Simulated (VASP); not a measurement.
# Cu3Sn (Fm-3m) in VASP: a series of runs

Cu3Sn is run at these levels: r2SCAN; tasks: single point, relaxation of cell and atoms.

All numbers are computed with VASP 6.6.1; they aren't measurements. Logs are shortened: lines on timing, memory, paths and dates and some standing lists are left out, and cuts for length are marked.

## Step 1: The cell of the first run

It takes space group Fm-3m (No. 225, cubic). Conventional cell: a = 6.084 Å, b = 6.084 Å, c = 6.084 Å, α = 90.00°, β = 90.00°, γ = 90.00°. Within 3.5 Å of Cu (site symmetry m-3m) lie 8 Cu at 2.63 Å and 6 Sn at 3.04 Å. Within 3.5 Å of Cu (site symmetry -43m) lie 10 Cu at 2.63 to 3.04 Å and 4 Sn at 2.63 Å. Within 3.5 Å of Sn (site symmetry m-3m) lie 14 Cu at 2.63 to 3.04 Å.

## Step 2: Single point, r2SCAN

POSCAR

```
Cu3Sn
1.0
    0.0000000000      3.0420461425      3.0420461425
    3.0420461425      0.0000000000      3.0420461425
    3.0420461425      3.0420461425      0.0000000000
Cu Sn
3 1
Direct
    0.5000000000      0.5000000000      0.5000000000
    0.7500000000      0.7500000000      0.7500000000
    0.2500000000      0.2500000000      0.2500000000
    0.0000000000      0.0000000000      0.0000000000
```

INCAR.step1

```
SYSTEM = Cu3Sn
PREC = Accurate
ENCUT = 660
ISMEAR = -1
SIGMA = 0.05
LREAL = .FALSE.
LASPH = .TRUE.
NELM = 120
NBANDS = 32
GGA = PE
ALGO = Normal
EDIFF = 1E-5
LWAVE = .TRUE.
LCHARG = .FALSE.
GGA_COMPAT = .FALSE.
```

INCAR.step2

```
SYSTEM = Cu3Sn
PREC = Accurate
ENCUT = 660
EDIFF = 1E-6
ISMEAR = -1
SIGMA = 0.05
LREAL = .FALSE.
LASPH = .TRUE.
NELM = 120
ALGO = Normal
ISIF = 2
LWAVE = .FALSE.
LCHARG = .FALSE.
METAGGA = R2SCAN
LMIXTAU = .TRUE.
NBANDS = 32
ISTART = 1
GGA_COMPAT = .FALSE.
```

KPOINTS

```
Automatic mesh
0
G
  9 9 9
  0 0 0
```

Potentials or basis: VASP PAW PBE potentials, release 64 (Cu, Sn_d).

The run is started by

```
$ cat potpaw_PBE.64/Cu/POTCAR potpaw_PBE.64/Sn_d/POTCAR > POTCAR
$ cp INCAR.step1 INCAR
$ mpirun -np 1 vasp_std > vasp.out
$ cp INCAR.step2 INCAR
$ mpirun -np 1 vasp_std > vasp.out
```

OUTCAR:

```text
SYSTEM = Cu3Sn
   PREC = Accurate
   ENCUT = 660
   EDIFF = 1E-6
   ISMEAR = -1
   LREAL = .FALSE.
   LASPH = .TRUE.
   NELM = 120
   ISIF = 2
   METAGGA = R2SCAN
   ISTART = 1

 ion  position               nearest neighbor table
   1  0.500  0.500  0.500-   3 2.63   3 2.63   3 2.63   2 2.63   3 2.63   2 2.63   2 2.63   2 2.63
                             4 3.04   4 3.04   4 3.04   4 3.04   4 3.04   4 3.04
   2  0.750  0.750  0.750-   1 2.63   1 2.63   1 2.63   1 2.63   4 2.63   4 2.63   4 2.63   4 2.63

   3  0.250  0.250  0.250-   4 2.63   4 2.63   4 2.63   1 2.63   4 2.63   1 2.63   1 2.63   1 2.63

   4  0.000  0.000  0.000-   2 2.63   2 2.63   2 2.63   2 2.63   3 2.63   3 2.63   3 2.63   3 2.63
                             1 3.04   1 3.04   1 3.04   1 3.04   1 3.04   1 3.04

  LATTYP: Found a face centered cubic cell.
 ALAT       =     6.0840922850

  Lattice vectors:

 A1 = (   0.0000000000,   3.0420461425,   3.0420461425)
 A2 = (   3.0420461425,   0.0000000000,   3.0420461425)
 A3 = (   3.0420461425,   3.0420461425,   0.0000000000)

Analysis of symmetry for initial positions (statically):
=====================================================================
 Subroutine PRICEL returns:
 Original cell was already a primitive cell.

 Routine SETGRP: Setting up the symmetry group for a
 face centered cubic supercell.

 Subroutine GETGRP returns: Found 48 space group operations
 (whereof 48 operations were pure point group operations)
 out of a pool of 48 trial point group operations.

The static configuration has the point symmetry O_h .

Analysis of symmetry for dynamics (positions and initial velocities):
=====================================================================
 Subroutine PRICEL returns:
 Original cell was already a primitive cell.

 Routine SETGRP: Setting up the symmetry group for a
 face centered cubic supercell.

 Subroutine GETGRP returns: Found 48 space group operations
 (whereof 48 operations were pure point group operations)
 out of a pool of 48 trial point group operations.

The dynamic configuration has the point symmetry O_h .

 Subroutine INISYM returns: Found 48 space group operations
 (whereof 48 operations are pure point group operations),
 and found     1 'primitive' translations
[... 92 lines left out ...]
   ICHARG =      0    charge: 1-file 2-atom 10-const
   ISPIN  =      1    spin polarized calculation?
   LNONCOLLINEAR =      F non collinear calculations
   LSORBIT =      F    spin-orbit coupling
   LASPH  =      T    aspherical Exc in radial PAW
   ENCUT  =  660.0 eV  48.51 Ry    6.96 a.u.   9.01  9.01  9.01*2*pi/ulx,y,z
   NELM   =    120;   NELMIN=  2; NELMDL=  0     # of ELM steps
   EDIFF  = 0.1E-05   stopping-criterion for ELM
   LREAL  =      F    real-space projection
   EDIFFG = 0.1E-04   stopping-criterion for IOM
   NSW    =      0    number of steps for IOM
   IBRION =     -1    ionic relax: 0-MD 1-quasi-New 2-CG
   NFREE  =      0    steps in history (QN), initial steepest desc. (CG)
   ISIF   =      2    stress and relaxation
   ISYM   =      2    0-nonsym 1-usesym 2-fastsym
   POTIM  = 0.5000    time-step for ionic-motion
   TEBEG  =    0.0;   TEEND  =   0.0 temperature during run
   PSTRESS=    0.0 pullay stress
   NELECT =      47.0000    total number of electrons
   NUPDOWN=      -1.0000    fix difference up-down
   EMIN   =  10.00;   EMAX   =-10.00  energy-range for DOS
   EFERMI =   0.00;   METHOD = LEGACY
   ISMEAR =    -1;   SIGMA  =   0.05  broadening in eV -4-tet -1-fermi 0-gaus
   EFERMI_NEDOS =   21; number of points for ismear=-14 and -15
   IALGO  =     38    algorithm
   IMIX   =      4    mixing-type and parameters
     AMIX     =   0.40;   BMIX     =  1.00
     AMIX_MAG =   1.60;   BMIX_MAG =  1.00
  volume/ion in A,a.u.               =      14.08        94.99
  Fermi-wavevector in a.u.,A,eV,Ry     =   1.541458  2.912933 32.328699  2.376092
  Thomas-Fermi vector in A             =   2.647401
   LORBIT       =      0    0 simple, 1 ext, 2 COOP (PROOUT), +10 PAW based schemes
   METAGGA = R2SCAN    functional components
   LHFCALC =     F    Hartree Fock is set to
   AEXX    =    0.0000 exact exchange contribution
   IVDW    =     0    specifies the selected vdW correction
   LEPSILON=     F    determine dielectric tensor
   LRPA    =     F    only Hartree local field effects (RPA)
 non-spin polarized calculation
  energy-cutoff  :      660.00
  volume of cell :       56.30
 maximum number of plane-waves:      2185
   NGX = 17   NGY = 17   NGZ = 17

 number of electron      47.0000030 magnetization

 Free energy of the ion-electron system (eV)
  ---------------------------------------------------
  ext. energy  EPLUGINS =         0.00000000
  ---------------------------------------------------
  free energy    TOTEN  =       -56.90449360 eV

  energy without entropy =      -56.89990922  energy(sigma->0) =      -56.90220141

 E-fermi :   9.3642     XC(G=0): -13.4140

 val. band max:        9.2511989734   @ k =  -0.1111   0.1111   0.0000
 cond. band min:       9.4036565315   @ k =   0.4444   0.1111   0.0000
 fundamental gap:      0.1524575580
 Fermi energy:         9.3642261353

 k-point     1 :       0.0000    0.0000    0.0000
  band No.  band energies     occupation
      1     -13.0882      2.00000
      2     -13.0882      2.00000
      3     -13.0882      2.00000
      4     -13.0278      2.00000
      5     -13.0278      2.00000
      6      -2.7058      2.00000
[... 829 lines left out ...]
     31      21.2499      0.00000
     32      21.2742      0.00000

 [... further k-points ...]

------------------------ aborting loop because EDIFF is reached ----------------------------------------

  FORCE on cell =-STRESS in cart. coord.  units (eV):
  Direction    XX          YY          ZZ          XY          YZ          ZX
  --------------------------------------------------------------------------------------
  -------------------------------------------------------------------------------------
  Total        0.1288412      0.1288412      0.1288412     -0.0000000      0.0000000      0.0000000
  in kB        3.6663853      3.6663853      3.6663853     -0.0000000      0.0000000      0.0000000
  external PRESSURE =       3.6663853 kB  Pullay stress =       0.0000000 kB

 VOLUME and BASIS-vectors are now :
 -----------------------------------------------------------------------------
  energy-cutoff  :      660.00
  volume of cell :       56.30
      direct lattice vectors                 reciprocal lattice vectors
     0.000000000  3.042046142  3.042046142    -0.164363056  0.164363056  0.164363056
     3.042046142  0.000000000  3.042046142     0.164363056 -0.164363056  0.164363056
     3.042046142  3.042046142  0.000000000     0.164363056  0.164363056 -0.164363056

 POSITION                                       TOTAL-FORCE (eV/Angst)
 -----------------------------------------------------------------------------------
      3.04205      3.04205      3.04205         0.000000     -0.000000     -0.000000
      4.56307      4.56307      4.56307        -0.000000     -0.000000     -0.000000
      1.52102      1.52102      1.52102         0.000000      0.000000      0.000000
      0.00000      0.00000      0.00000         0.000000     -0.000000     -0.000000
 -----------------------------------------------------------------------------------
    total drift:                                0.000000      0.000000      0.000000

  FREE ENERGIE OF THE ION-ELECTRON SYSTEM (eV)
  ---------------------------------------------------
  free  energy   TOTEN  =       -56.9044936038 eV

  energy  without entropy=      -56.8999092161  energy(sigma->0) =      -56.90220141
```

OUTCAR.step1:

```text
SYSTEM = Cu3Sn
   PREC = Accurate
   ENCUT = 660
   ISMEAR = -1
   LREAL = .FALSE.
   LASPH = .TRUE.
[... 1071 lines left out ...]
      4.56307      4.56307      4.56307         0.000000      0.000000      0.000000
      1.52102      1.52102      1.52102        -0.000000     -0.000000     -0.000000
      0.00000      0.00000      0.00000         0.000000      0.000000      0.000000
 -----------------------------------------------------------------------------------
    total drift:                                0.000000      0.000000      0.000000

  FREE ENERGIE OF THE ION-ELECTRON SYSTEM (eV)
  ---------------------------------------------------
  free  energy   TOTEN  =       -14.7485548331 eV

  energy  without entropy=      -14.7434248587  energy(sigma->0) =      -14.74598985
```

Wall time 12 min (1 thread of Oxide Virtual Turin-like, shared host); peak memory 0.23 GiB.

What came out:

```yaml
Free_energy: -56.9045 eV
Pressure: 0.4 GPa
Band_gap_on_the_k_mesh: zero (an odd number of electrons rules out a gap without spin polarisation)
```

Levels at points of the mesh, in eV from the Fermi level:
```csv
k point,band 20,band 21,band 22,band 23,band 24,band 25,band 26,band 27,band 28,band 29
"(0.00, 0.00, 0.00)",-2.76,-2.76,2.11,2.37,2.37,2.37,3.55,3.55,3.55,4.69
```

Caveat: the PAW data sets were made with another functional, which shifts forces and pressure a little; spin-orbit coupling is left out, which moves the levels of the heavy elements.

## Step 3: Single point, r2SCAN

POSCAR is that of step 2.

INCAR.step1

```
ALGO = Normal
EDIFF = 1E-5
ENCUT = 660
GGA = PE
GGA_COMPAT = F
ISMEAR = -1
LASPH = T
LCHARG = F
LREAL = F
LWAVE = T
NBANDS = 32
NELM = 120
PREC = Accurate
SIGMA = 0.05
```

INCAR.step2

```
ALGO = Normal
EDIFF = 1E-6
ENCUT = 660
GGA_COMPAT = F
ISIF = 2
ISMEAR = -1
ISTART = 1
LASPH = T
LCHARG = T
LELF = T
LMIXTAU = T
LREAL = F
LVHAR = T
LWAVE = F
METAGGA = R2SCAN
NBANDS = 32
NELM = 120
PREC = Accurate
SIGMA = 0.05
```

KPOINTS

```
k-points
0
Gamma
  9 9 9
```

Potentials or basis: VASP PAW PBE potentials, release 64 (Cu, Sn_d).

The run is started by

```
$ cat potpaw_PBE.64/Cu/POTCAR potpaw_PBE.64/Sn_d/POTCAR > POTCAR
$ cp INCAR.step1 INCAR
$ mpirun -np 1 vasp_std > vasp.out
$ cp INCAR.step2 INCAR
$ mpirun -np 1 vasp_std > vasp.out
```

OUTCAR:

```text
EDIFF = 1E-6
   ENCUT = 660
   ISIF = 2
   ISMEAR = -1
   ISTART = 1
   LASPH = T
   LREAL = F
   METAGGA = R2SCAN
   NELM = 120
   PREC = Accurate

 ion  position               nearest neighbor table
   1  0.500  0.500  0.500-   3 2.63   3 2.63   3 2.63   2 2.63   3 2.63   2 2.63   2 2.63   2 2.63
                             4 3.04   4 3.04   4 3.04   4 3.04   4 3.04   4 3.04
   2  0.750  0.750  0.750-   1 2.63   1 2.63   1 2.63   1 2.63   4 2.63   4 2.63   4 2.63   4 2.63

[... 1042 lines left out ...]
  FORCE on cell =-STRESS in cart. coord.  units (eV):
  Direction    XX          YY          ZZ          XY          YZ          ZX
  --------------------------------------------------------------------------------------
  -------------------------------------------------------------------------------------
  Total        0.1288412      0.1288412      0.1288412     -0.0000000      0.0000000      0.0000000
  in kB        3.6663853      3.6663853      3.6663853     -0.0000000      0.0000000      0.0000000
  external PRESSURE =       3.6663853 kB  Pullay stress =       0.0000000 kB

 VOLUME and BASIS-vectors are now :
 -----------------------------------------------------------------------------
  energy-cutoff  :      660.00
  volume of cell :       56.30
      direct lattice vectors                 reciprocal lattice vectors
     0.000000000  3.042046142  3.042046142    -0.164363056  0.164363056  0.164363056
     3.042046142  0.000000000  3.042046142     0.164363056 -0.164363056  0.164363056
     3.042046142  3.042046142  0.000000000     0.164363056  0.164363056 -0.164363056

 POSITION                                       TOTAL-FORCE (eV/Angst)
 -----------------------------------------------------------------------------------
      3.04205      3.04205      3.04205         0.000000     -0.000000     -0.000000
      4.56307      4.56307      4.56307        -0.000000     -0.000000     -0.000000
      1.52102      1.52102      1.52102         0.000000      0.000000      0.000000
      0.00000      0.00000      0.00000         0.000000     -0.000000     -0.000000
 -----------------------------------------------------------------------------------
    total drift:                                0.000000      0.000000      0.000000

  FREE ENERGIE OF THE ION-ELECTRON SYSTEM (eV)
  ---------------------------------------------------
  free  energy   TOTEN  =       -56.9044936038 eV

  energy  without entropy=      -56.8999092161  energy(sigma->0) =      -56.90220141
```

OSZICAR.step1:

```text
N       E                     dE             d eps       ncg     rms          rms(c)
DAV:   1     0.434070181391E+03    0.43407E+03   -0.23955E+04  2320   0.301E+03
DAV:   2     0.413334678112E+02   -0.39274E+03   -0.37549E+03  2248   0.539E+02
DAV:   3    -0.155382283050E+02   -0.56872E+02   -0.53762E+02  2448   0.210E+02
DAV:   4    -0.174754540407E+02   -0.19372E+01   -0.19321E+01  2792   0.475E+01
DAV:   5    -0.175630941016E+02   -0.87640E-01   -0.87630E-01  3520   0.823E+00    0.137E+01
DAV:   6    -0.165560546195E+02    0.10070E+01   -0.28240E+01  2696   0.109E+02    0.858E+00
DAV:   7    -0.147666869958E+02    0.17894E+01   -0.66642E+00  2624   0.572E+01    0.179E+00
DAV:   8    -0.147785997205E+02   -0.11913E-01   -0.55828E-01  3184   0.182E+01    0.142E+00
DAV:   9    -0.147666263481E+02    0.11973E-01   -0.96502E-02  3152   0.104E+01    0.953E-01
DAV:  10    -0.147488577945E+02    0.17769E-01   -0.40779E-02  2888   0.419E+00    0.200E-01
DAV:  11    -0.147486505902E+02    0.20720E-03   -0.34357E-03  3568   0.701E-01    0.887E-02
DAV:  12    -0.147485564337E+02    0.94156E-04   -0.47717E-04  3056   0.465E-01    0.228E-02
DAV:  13    -0.147485548331E+02    0.16005E-05   -0.62427E-05  2928   0.178E-01
   1 F= -.14748555E+02 E0= -.14745990E+02  d E =-.512997E-02
```

It took 11 min on 1 thread of Oxide Virtual Turin-like, shared host; peak memory 0.23 GiB.

What came out:

* Free energy: -56.9045 eV
* Pressure: 0.4 GPa
* Band gap on the k mesh: zero (an odd number of electrons rules out a gap without spin polarisation)

Levels at points of the mesh, in eV from the Fermi level:
| k point | band 21 | band 22 | band 23 | band 24 | band 25 | band 26 | band 27 | band 28 |
| --- | --- | --- | --- | --- | --- | --- | --- | --- |
| (0.00, 0.00, 0.00) | -2.76 | 2.11 | 2.37 | 2.37 | 2.37 | 3.55 | 3.55 | 3.55 |

Caveat: the PAW data sets were made with another functional, which shifts forces and pressure a little; spin-orbit coupling is left out, which moves the levels of the heavy elements.

## Step 4: Relaxation of cell and atoms, r2SCAN

This run uses another cell than the first one, of 14.65 Å³/atom.

POSCAR

```
Cu3Sn
1.0
    0.0000000000      3.0830250000      3.0830250000
    3.0830250000      0.0000000000      3.0830250000
    3.0830250000      3.0830250000      0.0000000000
Cu Sn
3 1
Direct
    0.5000000000      0.5000000000      0.5000000000
    0.7500000000      0.7500000000      0.7500000000
    0.2500000000      0.2500000000      0.2500000000
    0.0000000000      0.0000000000      0.0000000000
```

INCAR.step1

```
SYSTEM = Cu3Sn
  PREC = Accurate
  ENCUT = 660
  ISMEAR = -1
  SIGMA = 0.05
  LREAL = .False.
  LASPH = .True.
  NELM = 120
  GGA = PE
  ALGO = Normal
  EDIFF = 1E-5
  LWAVE = .True.
  LCHARG = .False.
  GGA_COMPAT = .False.
  IBRION = 2
  ISIF = 3
  EDIFFG = -0.005
  NELMIN = 4
  NSW = 100
```

INCAR.step2

```
SYSTEM = Cu3Sn
  PREC = Accurate
  ENCUT = 660
  EDIFF = 1E-7
  ISMEAR = -1
  SIGMA = 0.05
  LREAL = .False.
  LASPH = .True.
  NELM = 120
  ALGO = Normal
  ISIF = 3
  LWAVE = .False.
  LCHARG = .False.
  METAGGA = R2SCAN
  LMIXTAU = .True.
  IBRION = 2
  NSW = 70
  EDIFFG = -0.005
  ISTART = 1
  GGA_COMPAT = .False.
  NELMIN = 4
```

KPOINTS

```
Automatic mesh
0
Gamma
  9 9 9
  0 0 0
```

The run is started by

```
$ cat potpaw_PBE.64/Cu/POTCAR potpaw_PBE.64/Sn_d/POTCAR > POTCAR
$ cp INCAR.step1 INCAR
$ mpirun -np 1 vasp_std > vasp.out
$ cp INCAR.step2 INCAR
$ mpirun -np 1 vasp_std > vasp.out
```

It took 39 min on 1 thread of Oxide Virtual Turin-like, shared host; peak memory 0.27 GiB.

Results (log left out):

```
Free energy                           : -56.9065 eV
Relaxed volume                        : 14.12 Å³/atom
Relaxed cell                          : a = 4.307 Å, b = 4.307 Å, c = 4.307 Å, α = 60.00°, β = 60.00°, γ = 60.00°
Space group after relaxing (to 0.1 Å) : Fm-3m (No. 225)
Energy gained by relaxing             : 7.2 meV/atom
Ionic steps                           : 3
Pressure after relaxing               : 0.0 GPa
Band gap on the k mesh                : zero (an odd number of electrons rules out a gap without spin polarisation)
```

Step by step:
```tsv
step	energy change (eV)	largest force (eV/Å)	pressure (GPa)	volume (Å³)
1	0.0000	0.0000	-4.20	58.61
2	-0.0207	0.0000	2.46	55.41
3	-0.0289	0.0000	-0.04	56.48
```

Final structure:
```
CELL_PARAMETERS angstrom
0.00000 3.04528 3.04528
3.04528 0.00000 3.04528
3.04528 3.04528 0.00000
ATOMIC_POSITIONS crystal
Cu 0.50000 0.50000 0.50000
Cu 0.75000 0.75000 0.75000
Cu 0.25000 0.25000 0.25000
Sn 0.00000 0.00000 0.00000
```

Levels at points of the mesh, in eV from the Fermi level:
| k point | band 22 | band 23 | band 24 | band 25 | band 26 | band 27 |
| --- | --- | --- | --- | --- | --- | --- |
| (0.00, 0.00, 0.00) | 2.09 | 2.36 | 2.36 | 2.36 | 3.55 | 3.55 |

Caveat: the PAW data sets were made with another functional, which shifts forces and pressure a little; spin-orbit coupling is left out, which moves the levels of the heavy elements.

The gap in the log of VASP goes by the Fermi energy; the results here count the filled bands.